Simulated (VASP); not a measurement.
# LiCe3 (Pm-3m) in VASP: relaxation of cell and atoms with r2SCAN

Aim: the relaxation of cell and atoms of LiCe3 with r2SCAN.

Everything below comes from runs of VASP 6.6.1. Logs are shortened: lines on timing, memory, paths and dates and some standing lists are left out, and cuts for length are marked.

### Step 1. The crystal as given

It takes space group Pm-3m (No. 221, cubic). The conventional cell has a = 4.738 Å, b = 4.738 Å, c = 4.738 Å, α = 90.00°, β = 90.00°, γ = 90.00°. Ce (site symmetry 4/mmm) has 8 Ce at 3.35 Å and 4 Li at 3.35 Å as nearest neighbours. Li (site symmetry m-3m) has 12 Ce at 3.35 Å as nearest neighbours.

The cell comes from a database or a generator and needn't be the stable form of this composition.

### Step 2. Relaxation of cell and atoms, r2SCAN, collinear spin, ferromagnetic start

The input, INCAR:

```
  PREC = Accurate
  ENCUT = 600
  EDIFF = 1E-6
  ISMEAR = 1
  SIGMA = 0.1
  LREAL = False
  LASPH = True
  NELM = 120
  ALGO = Normal
  ISIF = 3
  LWAVE = False
  LCHARG = False
  ISPIN = 2
  MAGMOM = 1 1 1 0
  LORBIT = 11
  LMAXMIX = 6
  METAGGA = R2SCAN
  LMIXTAU = True
  IBRION = 2
  NSW = 40
  EDIFFG = -0.01
```

The input, KPOINTS:

```
regular mesh
0
Gamma
  6 6 6
```

The input, POSCAR:

```
LiCe3
1.0
    4.7378700000      0.0000000000      0.0000000000
    0.0000000000      4.7378700000      0.0000000000
    0.0000000000      0.0000000000      4.7378700000
Ce Li
3 1
Direct
    0.5000000000      0.0000000000      0.5000000000
    0.0000000000      0.5000000000      0.5000000000
    0.5000000000      0.5000000000      0.0000000000
    0.0000000000      0.0000000000      0.0000000000
```

Potentials or basis: VASP PAW PBE potentials, release 64 (Ce, Li_sv).

On the command line:

```sh
cat potpaw_PBE.64/Ce/POTCAR potpaw_PBE.64/Li_sv/POTCAR > POTCAR
mpirun -np 1 vasp_std > vasp.out
```

OUTCAR:

```text
PREC = Accurate
   ENCUT = 600
   EDIFF = 1E-6
   ISMEAR = 1
   LREAL = False
   LASPH = True
   NELM = 120
   ISIF = 3
   ISPIN = 2
   LORBIT = 11
   METAGGA = R2SCAN
   IBRION = 2
   NSW = 40
   EDIFFG = -0.01

 ion  position               nearest neighbor table
   1  0.500  0.000  0.500-
   2  0.000  0.500  0.500-
   3  0.500  0.500  0.000-
   4  0.000  0.000  0.000-

  LATTYP: Found a simple cubic cell.
 ALAT       =     4.7378700000

  Lattice vectors:

 A1 = (   4.7378700000,   0.0000000000,   0.0000000000)
 A2 = (   0.0000000000,   4.7378700000,   0.0000000000)
 A3 = (   0.0000000000,   0.0000000000,   4.7378700000)

Analysis of symmetry for initial positions (statically):
=====================================================================
 Subroutine PRICEL returns:
 Original cell was already a primitive cell.

 Routine SETGRP: Setting up the symmetry group for a
 simple cubic supercell.

 Subroutine GETGRP returns: Found 48 space group operations
 (whereof 48 operations were pure point group operations)
 out of a pool of 48 trial point group operations.

The static configuration has the point symmetry O_h .

Analysis of symmetry for dynamics (positions and initial velocities):
=====================================================================
 Subroutine PRICEL returns:
 Original cell was already a primitive cell.

 Routine SETGRP: Setting up the symmetry group for a
 simple cubic supercell.

 Subroutine GETGRP returns: Found 48 space group operations
 (whereof 48 operations were pure point group operations)
 out of a pool of 48 trial point group operations.

The dynamic configuration has the point symmetry O_h .

Analysis of structural, dynamic, and magnetic symmetry:
=====================================================================
 Subroutine PRICEL returns:
 Original cell was already a primitive cell.

 Routine SETGRP: Setting up the symmetry group for a
 simple cubic supercell.

 Subroutine GETGRP returns: Found 48 space group operations
 (whereof 48 operations were pure point group operations)
 out of a pool of 48 trial point group operations.

The overall configuration has the point symmetry O_h .

 Subroutine INISYM returns: Found 48 space group operations
 (whereof 48 operations are pure point group operations),
 and found     1 'primitive' translations

----------------------------------------------------------------------------------------

                                     Primitive cell

  volume of cell :     106.3529

  direct lattice vectors                    reciprocal lattice vectors
     4.737870000  0.000000000  0.000000000     0.211065310  0.000000000  0.000000000
     0.000000000  4.737870000  0.000000000     0.000000000  0.211065310  0.000000000
     0.000000000  0.000000000  4.737870000     0.000000000  0.000000000  0.211065310

  length of vectors
     4.737870000  4.737870000  4.737870000     0.211065310  0.211065310  0.211065310

  position of ions in fractional coordinates (direct lattice)
     0.500000000  0.000000000  0.500000000
     0.000000000  0.500000000  0.500000000
     0.500000000  0.500000000  0.000000000
     0.000000000  0.000000000  0.000000000

  ion indices of the primitive-cell ions
   primitive index   ion index
                 1           1
                 2           2
                 3           3
                 4           4

----------------------------------------------------------------------------------------

 KPOINTS: regular mesh

Automatic generation of k-mesh.
 Grid dimensions read from file:
 generate k-points for:    6    6    6

 Generating k-lattice:

  Cartesian coordinates                     Fractional coordinates (reciprocal lattice)
     0.035177552  0.000000000  0.000000000     0.166666667  0.000000000  0.000000000
     0.000000000  0.035177552  0.000000000     0.000000000  0.166666667  0.000000000
     0.000000000  0.000000000  0.035177552     0.000000000  0.000000000  0.166666667

  Length of vectors
     0.035177552  0.035177552  0.035177552

  Shift w.r.t. Gamma in fractional coordinates (k-lattice)
     0.000000000  0.000000000  0.000000000

 Subroutine IBZKPT returns following result:
 ===========================================

 Found     20 irreducible k-points:

 Following reciprocal coordinates:
            Coordinates               Weight
  0.000000  0.000000  0.000000      1.000000
  0.166667  0.000000  0.000000      6.000000
  0.333333  0.000000  0.000000      6.000000
  0.500000  0.000000  0.000000      3.000000
  0.166667  0.166667  0.000000     12.000000
  0.333333  0.166667  0.000000     24.000000
[... 12 lines left out ...]
  0.500000  0.500000  0.333333      6.000000
  0.500000  0.500000  0.500000      1.000000
   k-points           NKPTS =     20   k-points in BZ     NKDIM =     20   number of bands    NBANDS=     25
   number of dos      NEDOS =    301   number of ions     NIONS =      4
   total plane-waves  NPLWV =  64000
   dimension x,y,z NGX =    40 NGY =   40 NGZ =   40
   dimension x,y,z NGXF=    80 NGYF=   80 NGZF=   80
   ions per type =               3   1
   NGX,Y,Z   is equivalent  to a cutoff of  14.04, 14.04, 14.04 a.u.
   NGXF,Y,Z  is equivalent  to a cutoff of  28.07, 28.07, 28.07 a.u.
 SYSTEM =  unknown system
   PREC   = accura    normal or accurate (medium, high low for compatibility)
   ISTART =      0    job   : 0-new  1-cont  2-samecut
   ICHARG =      2    charge: 1-file 2-atom 10-const
   ISPIN  =      2    spin polarized calculation?
   LNONCOLLINEAR =      F non collinear calculations
   LSORBIT =      F    spin-orbit coupling
   LASPH  =      T    aspherical Exc in radial PAW
   ENCUT  =  600.0 eV  44.10 Ry    6.64 a.u.   9.46  9.46  9.46*2*pi/ulx,y,z
   NELM   =    120;   NELMIN=  2; NELMDL= -5     # of ELM steps
   EDIFF  = 0.1E-05   stopping-criterion for ELM
   LREAL  =      F    real-space projection
   EDIFFG = -.1E-01   stopping-criterion for IOM
   NSW    =     40    number of steps for IOM
   IBRION =      2    ionic relax: 0-MD 1-quasi-New 2-CG
   NFREE  =      1    steps in history (QN), initial steepest desc. (CG)
   ISIF   =      3    stress and relaxation
   ISYM   =      2    0-nonsym 1-usesym 2-fastsym
   POTIM  = 0.5000    time-step for ionic-motion
   TEBEG  =    0.0;   TEEND  =   0.0 temperature during run
   PSTRESS=    0.0 pullay stress
   NELECT =      39.0000    total number of electrons
   NUPDOWN=      -1.0000    fix difference up-down
   EMIN   =  10.00;   EMAX   =-10.00  energy-range for DOS
   EFERMI =   0.00;   METHOD = LEGACY
   ISMEAR =     1;   SIGMA  =   0.10  broadening in eV -4-tet -1-fermi 0-gaus
   EFERMI_NEDOS =   21; number of points for ismear=-14 and -15
   IALGO  =     38    algorithm
   IMIX   =      4    mixing-type and parameters
     AMIX     =   0.40;   BMIX     =  1.00
     AMIX_MAG =   1.60;   BMIX_MAG =  1.00
  volume/ion in A,a.u.               =      26.59       179.43
  Fermi-wavevector in a.u.,A,eV,Ry     =   1.171781  2.214346 18.681770  1.373071
  Thomas-Fermi vector in A             =   2.308220
   LORBIT       =     11    0 simple, 1 ext, 2 COOP (PROOUT), +10 PAW based schemes
   METAGGA = R2SCAN    functional components
   LHFCALC =     F    Hartree Fock is set to
   AEXX    =    0.0000 exact exchange contribution
   IVDW    =     0    specifies the selected vdW correction
   LEPSILON=     F    determine dielectric tensor
   LRPA    =     F    only Hartree local field effects (RPA)
 conjugate gradient relaxation of ions
 spin polarized calculation
 Methfessel and Paxton  Order N= 1 SIGMA  =   0.10
  energy-cutoff  :      600.00
  volume of cell :      106.35
 maximum number of plane-waves:      3596
 NGX is ok and might be reduce to    40
   NGX = 19   NGY = 19   NGZ = 19

--------------------------------------- Ionic step        1  -------------------------------------------

 number of electron      38.9999993 magnetization       4.1217001

 Free energy of the ion-electron system (eV)
  ---------------------------------------------------
  ext. energy  EPLUGINS =         0.00000000
  ---------------------------------------------------
  free energy    TOTEN  =       -93.93800577 eV

  energy without entropy =      -93.94226850  energy(sigma->0) =      -93.93942668

------------------------ aborting loop because EDIFF is reached ----------------------------------------

  FORCE on cell =-STRESS in cart. coord.  units (eV):
  Direction    XX          YY          ZZ          XY          YZ          ZX
  --------------------------------------------------------------------------------------
  -------------------------------------------------------------------------------------
  Total        1.2370129      1.2370129      1.2370129     -0.0000000     -0.0000000      0.0000000
  in kB       18.6352576     18.6352576     18.6352576     -0.0000000     -0.0000000      0.0000000
  external PRESSURE =      18.6352576 kB  Pullay stress =       0.0000000 kB
[... 61 lines left out ...]
  energy  without entropy=      -93.9800105767  energy(sigma->0) =      -93.97756542

--------------------------------------- Ionic step        3  -------------------------------------------

 number of electron      38.9999996 magnetization       4.5397736

 Free energy of the ion-electron system (eV)
  ---------------------------------------------------
  ext. energy  EPLUGINS =         0.00000000
  ---------------------------------------------------
  free energy    TOTEN  =       -93.98371176 eV

  energy without entropy =      -93.98707743  energy(sigma->0) =      -93.98483365

 E-fermi :   6.4195     XC(G=0): -10.5568

 val. band max:        6.3973213684   @ k =   0.5000   0.0000   0.0000
 cond. band min:       6.4237699904   @ k =   0.1667   0.1667   0.0000
 fundamental gap:      0.0264486220
 Fermi energy:         6.4194500090

 spin component 1

 k-point     1 :       0.0000    0.0000    0.0000
  band No.  band energies     occupation
      1     -40.4989      1.00000
      2     -29.7481      1.00000
      3     -29.3118      1.00000
      4     -29.3118      1.00000
      5     -12.7679      1.00000
      6     -12.7678      1.00000
[... 549 lines left out ...]
     24       6.5813     -0.02221
     25       6.9599     -0.00000
 Fermi energy:         6.4194500090

 spin component 2

 k-point     1 :       0.0000    0.0000    0.0000
  band No.  band energies     occupation
      1     -40.5225      1.00000
      2     -29.1035      1.00000
      3     -28.6833      1.00000
      4     -28.6833      1.00000
      5     -12.1238      1.00000
      6     -12.1238      1.00000
[... 580 lines left out ...]
  FREE ENERGIE OF THE ION-ELECTRON SYSTEM (eV)
  ---------------------------------------------------
  free  energy   TOTEN  =       -93.9837117589 eV

  energy  without entropy=      -93.9870774278  energy(sigma->0) =      -93.98483365

 reached required accuracy - stopping structural energy minimisation

 total charge

# of ion       s       p       d       f       tot
--------------------------------------------------
    1        2.148   5.623   1.018   1.017   9.806
    2        2.148   5.623   1.018   1.017   9.806
    3        2.148   5.623   1.018   1.017   9.806
    4        2.040   0.022   0.000   0.000   2.062
--------------------------------------------------
tot          8.484  16.891   3.055   3.052  31.482

 magnetization (x)

# of ion       s       p       d       f       tot
--------------------------------------------------
    1        0.015   0.000   0.254   0.900   1.169
    2        0.015   0.000   0.254   0.900   1.169
    3        0.015   0.000   0.254   0.900   1.169
    4       -0.003  -0.000   0.000   0.000  -0.003
--------------------------------------------------
tot          0.044   0.000   0.762   2.700   3.505
```

It took 44 min on 1 thread of Intel Xeon Platinum 8375C at 2.90GHz (Ice Lake), shared host; peak memory 0.39 GiB.

Results:

```
Free energy                                           : -93.9837 eV
Relaxed volume                                        : 28.67 Å³/atom
Relaxed cell                                          : a = 4.858 Å, b = 4.858 Å, c = 4.858 Å, α = 90.00°, β = 90.00°, γ = 90.00°
Space group after relaxing (to 0.05 Å)                : Pm-3m (No. 221)
Energy gained by relaxing                             : 11.4 meV/atom
Ionic steps                                           : 3
Pressure after relaxing                               : 0.0 GPa
Band gap on the k mesh                                : none (metal or under the smearing width)
Net moment                                            : 4.54 μB per cell
Site moments                                          : Ce +1.17; Li -0.00 μB
Valence electrons inside the program's atomic spheres : Ce 9.81; Li 2.06
```

The path:
```
step  energy change (eV)  largest force (eV/Å)  pressure (GPa)  volume (Å³)
   1              0.0000                0.0000            1.86       106.35
   2             -0.0383                0.0000            0.70       111.18
   3             -0.0457                0.0000            0.00       114.67
```

Final structure:
```
CELL_PARAMETERS angstrom
4.85830 0.00000 0.00000
0.00000 4.85830 0.00000
0.00000 0.00000 4.85830
ATOMIC_POSITIONS crystal
Ce 0.50000 0.00000 0.50000
Ce 0.00000 0.50000 0.50000
Ce 0.50000 0.50000 0.00000
Li 0.00000 0.00000 0.00000
```

Caveat: the cutoff is under 1.25 times the usual one of these potentials, so pressure, stress and relaxed cells hold a basis-set (Pulay) error; the magnetic or orbital state may not be the lowest; the PAW data sets were made with another functional, which shifts forces and pressure a little; spin-orbit coupling is left out, which moves the levels of the heavy elements; without U or exact exchange the f levels are misplaced, which can close gaps and shift moments and volumes.
